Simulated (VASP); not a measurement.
# Co3W (Pm-3m) in VASP: a series of runs, part 2 of 2

VASP 6.6.1. The steps go on from the part before.

### 3 Single point, PBEsol, collinear spin, ferromagnetic start (11.53 Å³/atom)

This run uses another cell than the first one, of 11.53 Å³/atom.

INCAR

```
SYSTEM = Co3W
PREC = Accurate
ENCUT = 520
EDIFF = 1E-7
ISMEAR = 0
SIGMA = 0.1
LREAL = .False.
LASPH = .True.
NELM = 150
ALGO = Normal
ISIF = 2
LWAVE = .False.
LCHARG = .True.
ISPIN = 2
MAGMOM = -0.25 -0.25 -0.25 0
LORBIT = 11
LMAXMIX = 4
GGA = PS
LELF = .True.
LVHAR = .True.
NBANDS = 32
```

KPOINTS

```
Automatic mesh
0
Gamma
  12 12 12
  0 0 0
```

POSCAR

```
Co3W
1.0
    3.5857209445      0.0000000000      0.0000000000
    0.0000000000      3.5857209445      0.0000000000
    0.0000000000      0.0000000000      3.5857209445
Co W
3 1
Direct
    0.5000000000      0.5000000000      0.0000000000
    0.5000000000      0.0000000000      0.5000000000
    0.0000000000      0.5000000000      0.5000000000
    0.0000000000      0.0000000000      0.0000000000
```

Potentials or basis: VASP PAW PBE potentials, release 64 (Co, W_sv).

Run with:

```console
cat potpaw_PBE.64/Co/POTCAR potpaw_PBE.64/W_sv/POTCAR > POTCAR
mpirun -np 1 vasp_std > vasp.out
```

OUTCAR:

```text
SYSTEM = Co3W
   PREC = Accurate
   ENCUT = 520
   EDIFF = 1E-7
   ISMEAR = 0
   LREAL = .False.
   LASPH = .True.
   NELM = 150
   ISIF = 2
   ISPIN = 2
   LORBIT = 11
   GGA = PS

 ion  position               nearest neighbor table
   1  0.500  0.500  0.000-   2 2.54   3 2.54   4 2.54   2 2.54   3 2.54   2 2.54   4 2.54   2 2.54
                             3 2.54   4 2.54   3 2.54   4 2.54
   2  0.500  0.000  0.500-   1 2.54   3 2.54   4 2.54   1 2.54   4 2.54   1 2.54   3 2.54   1 2.54
                             3 2.54   4 2.54   4 2.54   3 2.54
   3  0.000  0.500  0.500-   1 2.54   2 2.54   4 2.54   1 2.54   4 2.54   2 2.54   4 2.54   4 2.54
                             1 2.54   2 2.54   1 2.54   2 2.54
   4  0.000  0.000  0.000-   1 2.54   2 2.54   3 2.54   2 2.54   3 2.54   1 2.54   3 2.54   3 2.54
                             1 2.54   2 2.54   2 2.54   1 2.54

  LATTYP: Found a simple cubic cell.
 ALAT       =     3.5857209445

  Lattice vectors:

 A1 = (   3.5857209445,   0.0000000000,   0.0000000000)
 A2 = (   0.0000000000,   3.5857209445,   0.0000000000)
 A3 = (   0.0000000000,   0.0000000000,   3.5857209445)

Analysis of symmetry for initial positions (statically):
=====================================================================
 Subroutine PRICEL returns:
 Original cell was already a primitive cell.

 Routine SETGRP: Setting up the symmetry group for a
 simple cubic supercell.

 Subroutine GETGRP returns: Found 48 space group operations
 (whereof 48 operations were pure point group operations)
 out of a pool of 48 trial point group operations.

The static configuration has the point symmetry O_h .

Analysis of symmetry for dynamics (positions and initial velocities):
=====================================================================
 Subroutine PRICEL returns:
 Original cell was already a primitive cell.

 Routine SETGRP: Setting up the symmetry group for a
 simple cubic supercell.

 Subroutine GETGRP returns: Found 48 space group operations
 (whereof 48 operations were pure point group operations)
 out of a pool of 48 trial point group operations.

The dynamic configuration has the point symmetry O_h .

Analysis of structural, dynamic, and magnetic symmetry:
=====================================================================
 Subroutine PRICEL returns:
 Original cell was already a primitive cell.

 Routine SETGRP: Setting up the symmetry group for a
 simple cubic supercell.

 Subroutine GETGRP returns: Found 48 space group operations
 (whereof 48 operations were pure point group operations)
 out of a pool of 48 trial point group operations.

The overall configuration has the point symmetry O_h .

 Subroutine INISYM returns: Found 48 space group operations
 (whereof 48 operations are pure point group operations),
 and found     1 'primitive' translations

----------------------------------------------------------------------------------------

                                     Primitive cell

  volume of cell :      46.1030

  direct lattice vectors                    reciprocal lattice vectors
     3.585720944  0.000000000  0.000000000     0.278883944  0.000000000  0.000000000
     0.000000000  3.585720944  0.000000000     0.000000000  0.278883944  0.000000000
     0.000000000  0.000000000  3.585720944     0.000000000  0.000000000  0.278883944

  length of vectors
     3.585720944  3.585720944  3.585720944     0.278883944  0.278883944  0.278883944

  position of ions in fractional coordinates (direct lattice)
     0.500000000  0.500000000  0.000000000
     0.500000000  0.000000000  0.500000000
[... 82 lines left out ...]
   LREAL  =      F    real-space projection
   EDIFFG = 0.1E-05   stopping-criterion for IOM
   NSW    =      0    number of steps for IOM
   IBRION =     -1    ionic relax: 0-MD 1-quasi-New 2-CG
   NFREE  =      0    steps in history (QN), initial steepest desc. (CG)
   ISIF   =      2    stress and relaxation
   ISYM   =      2    0-nonsym 1-usesym 2-fastsym
   POTIM  = 0.5000    time-step for ionic-motion
   TEBEG  =    0.0;   TEEND  =   0.0 temperature during run
   PSTRESS=    0.0 pullay stress
   NELECT =      41.0000    total number of electrons
   NUPDOWN=      -1.0000    fix difference up-down
   EMIN   =  10.00;   EMAX   =-10.00  energy-range for DOS
   EFERMI =   0.00;   METHOD = LEGACY
   ISMEAR =     0;   SIGMA  =   0.10  broadening in eV -4-tet -1-fermi 0-gaus
   EFERMI_NEDOS =   21; number of points for ismear=-14 and -15
   IALGO  =     38    algorithm
   IMIX   =      4    mixing-type and parameters
     AMIX     =   0.40;   BMIX     =  1.00
     AMIX_MAG =   1.60;   BMIX_MAG =  1.00
  volume/ion in A,a.u.               =      11.53        77.78
  Fermi-wavevector in a.u.,A,eV,Ry     =   1.574320  2.975033 33.721807  2.478483
  Thomas-Fermi vector in A             =   2.675472
   LORBIT       =     11    0 simple, 1 ext, 2 COOP (PROOUT), +10 PAW based schemes
   GGA     = PS    functional components
   LHFCALC =     F    Hartree Fock is set to
   AEXX    =    0.0000 exact exchange contribution
   IVDW    =     0    specifies the selected vdW correction
   LEPSILON=     F    determine dielectric tensor
   LRPA    =     F    only Hartree local field effects (RPA)
 spin polarized calculation
 Gauss-broadening in eV      SIGMA  =   0.10
  energy-cutoff  :      520.00
  volume of cell :       46.10
 maximum number of plane-waves:      1261
 NGX is ok and might be reduce to    28
   NGX = 13   NGY = 13   NGZ = 13

 number of electron      41.0000042 magnetization       0.0035802

 number of electron      41.0000042 magnetization      -0.0015284

 Free energy of the ion-electron system (eV)
  ---------------------------------------------------
  ext. energy  EPLUGINS =         0.00000000
  ---------------------------------------------------
  free energy    TOTEN  =       -37.35955580 eV

  energy without entropy =      -37.33646443  energy(sigma->0) =      -37.34801011

 E-fermi :  11.1478     XC(G=0): -13.9339

 val. band max:       11.1463744399   @ k =   0.5000   0.1667   0.1667
 cond. band min:      11.1488139281   @ k =   0.5000   0.0000   0.0000
 fundamental gap:      0.0024394882
 Fermi energy:        11.1478388017

 spin component 1

 k-point     1 :       0.0000    0.0000    0.0000
  band No.  band energies     occupation
      1     -63.2990      1.00000
      2     -27.4784      1.00000
      3     -27.4784      1.00000
      4     -27.4784      1.00000
      5       1.7057      1.00000
      6       5.2873      1.00000
[... 829 lines left out ...]
     31      23.4848      0.00000
     32      23.6545      0.00000

 [... further k-points ...]

 spin component 2

 k-point     1 :       0.0000    0.0000    0.0000
  band No.  band energies     occupation
      1     -63.2990      1.00000
      2     -27.4783      1.00000
      3     -27.4783      1.00000
      4     -27.4783      1.00000
      5       1.7057      1.00000
      6       5.2873      1.00000
[... 829 lines left out ...]
     31      23.4848      0.00000
     32      23.6544      0.00000

 [... further k-points ...]
[... 5 lines left out ...]
  --------------------------------------------------------------------------------------
  -------------------------------------------------------------------------------------
  Total       -2.5965426     -2.5965426     -2.5965426      0.0000000     -0.0000000      0.0000000
  in kB      -90.2353203    -90.2353203    -90.2353203      0.0000000     -0.0000000      0.0000000
  external PRESSURE =     -90.2353203 kB  Pullay stress =       0.0000000 kB

 VOLUME and BASIS-vectors are now :
 -----------------------------------------------------------------------------
  energy-cutoff  :      520.00
  volume of cell :       46.10
      direct lattice vectors                 reciprocal lattice vectors
     3.585720944  0.000000000  0.000000000     0.278883944  0.000000000  0.000000000
     0.000000000  3.585720944  0.000000000     0.000000000  0.278883944  0.000000000
     0.000000000  0.000000000  3.585720944     0.000000000  0.000000000  0.278883944

 POSITION                                       TOTAL-FORCE (eV/Angst)
 -----------------------------------------------------------------------------------
      1.79286      1.79286      0.00000         0.000000      0.000000      0.000000
      1.79286      0.00000      1.79286         0.000000      0.000000      0.000000
      0.00000      1.79286      1.79286         0.000000      0.000000      0.000000
      0.00000      0.00000      0.00000         0.000000      0.000000      0.000000
 -----------------------------------------------------------------------------------
    total drift:                                0.000000      0.000000      0.000000

  FREE ENERGIE OF THE ION-ELECTRON SYSTEM (eV)
  ---------------------------------------------------
  free  energy   TOTEN  =       -37.3595558018 eV

  energy  without entropy=      -37.3364644274  energy(sigma->0) =      -37.34801011

 total charge

# of ion       s       p       d       tot
------------------------------------------
    1        0.508   0.588   7.363   8.459
    2        0.508   0.588   7.363   8.459
    3        0.508   0.588   7.363   8.459
    4        2.446   6.330   3.271  12.047
--------------------------------------------------
tot          3.971   8.094  25.360  37.425

 magnetization (x)

# of ion       s       p       d       tot
------------------------------------------
    1        0.000   0.000  -0.001  -0.001
    2        0.000   0.000  -0.001  -0.001
    3        0.000   0.000  -0.001  -0.001
    4        0.000   0.000   0.000   0.000
--------------------------------------------------
tot          0.000   0.000  -0.002  -0.002
```

stdout:

```text
POSCAR found type information on POSCAR CoW
 POSCAR found :  2 types and       4 ions
 scaLAPACK will be used
 -----------------------------------------------------------------------------
|                                                                             |
|                                                                             |
|     You enforced a specific xc type in the INCAR file but a different       |
|     I HOPE YOU KNOW WHAT YOU ARE DOING!                                     |
|                                                                             |
 -----------------------------------------------------------------------------

 LDA part: xc-table for (Slater+PW92), standard interpolation
 POSCAR, INCAR and KPOINTS ok, starting setup
 FFT: planning ... GRIDC
 FFT: planning ... GRID_SOFT
 FFT: planning ... GRID
 WAVECAR not read
 entering main loop
```

It took 2.6 min on 1 thread of Intel Xeon 8481C, shared host; peak memory 0.31 GiB.

What came out:

```
Free energy                                           : -37.3596 eV
Pressure                                              : -9.0 GPa
Net moment                                            : 0.00 μB per cell
Valence electrons inside the program's atomic spheres : Co 8.46; W 12.05
```

Caveat: the cell stands under tension; the PAW data sets were made with another functional, which shifts forces and pressure a little; spin-orbit coupling is left out, which moves the levels of the heavy elements.
